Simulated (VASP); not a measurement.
A run of VASP 6.6.1 is set up as follows.

INCAR

```
SYSTEM = Sc4Hg11
PREC     = Accurate       ! precision mode
ENCUT    = 520            ! plane-wave cutoff, eV
EDIFF    = 1E-6           ! SCF threshold, eV
ISMEAR   = 0              ! smearing method
SIGMA    = 0.1            ! smearing width, eV
LREAL    = Auto         
LASPH    = .TRUE.         ! aspherical terms in the spheres
NELM     = 100            ! most SCF steps
ALGO     = Fast           ! electronic algorithm
ISIF     = 2              ! what is computed and relaxed
LWAVE    = .FALSE.        ! write WAVECAR
LCHARG   = .TRUE.         ! write CHGCAR
GGA      = PE             ! functional
LELF     = .TRUE.         ! ELF
LVHAR    = .TRUE.       
NBANDS   = 101            ! bands
```

File KPOINTS:

```
Automatic mesh
0
G
  3 3 2
  0 0 0
```

POSCAR

```
Sc4Hg11
1.0
    6.3245860000      0.0000000000      0.0000000000
   -3.1622930000      5.4772560000      0.0000000000
    0.0000000000      0.0000000000      9.4575840000
Hg Sc
11 4
Direct
    1.2650249531      1.1126198958      0.1247602982
    0.1606107322      0.8123514767      0.3749624640
    0.1677863146      0.3378753887      0.3752200351
    0.8169743402      0.2014928643      0.1247595580
    0.6842434589      0.8302942203      0.3573225466
    0.8275066860      0.6602756928      0.6247582892
    0.1605981775      0.8123434435      0.8745595070
    0.3352991465      0.1608884084      0.6247605097
    0.1677966654      0.3378764841      0.8743009843
    0.8217670306      0.1639355546      0.6247599810
    0.6842408950      0.8303007930      0.8921939261
    0.3348505434      0.6660062995      0.1247598752
    0.6499524294      0.3382956721      0.3666165693
    0.3495059124      0.6646848349      0.6247602982
    0.6499568453      0.3382978630      0.8829023353
```

Potentials or basis: VASP PAW PBE potentials, release 64 (Hg, Sc_sv).

Launch:

```bash
$ cat potpaw_PBE.64/Hg/POTCAR potpaw_PBE.64/Sc_sv/POTCAR > POTCAR
$ mpirun -np 1 vasp_std > vasp.out
```

(1) What does it give for the band gap on the k mesh?

(2) Predict the pressure.

(3) Estimate the largest force.

## Answers

(1) none (metal or under the smearing width).

(2) 3.9 GPa.

(3) 0.452 eV/Å.

Caveat: the k mesh is coarse (spacing up to 0.38 Å⁻¹), so the values aren't converged.

Run time: the PBE single point behind this (15 atoms in its input) took 26 min of wall time on one MPI rank of AMD EPYC 7R43 (Zen 3). The host was shared with other jobs.
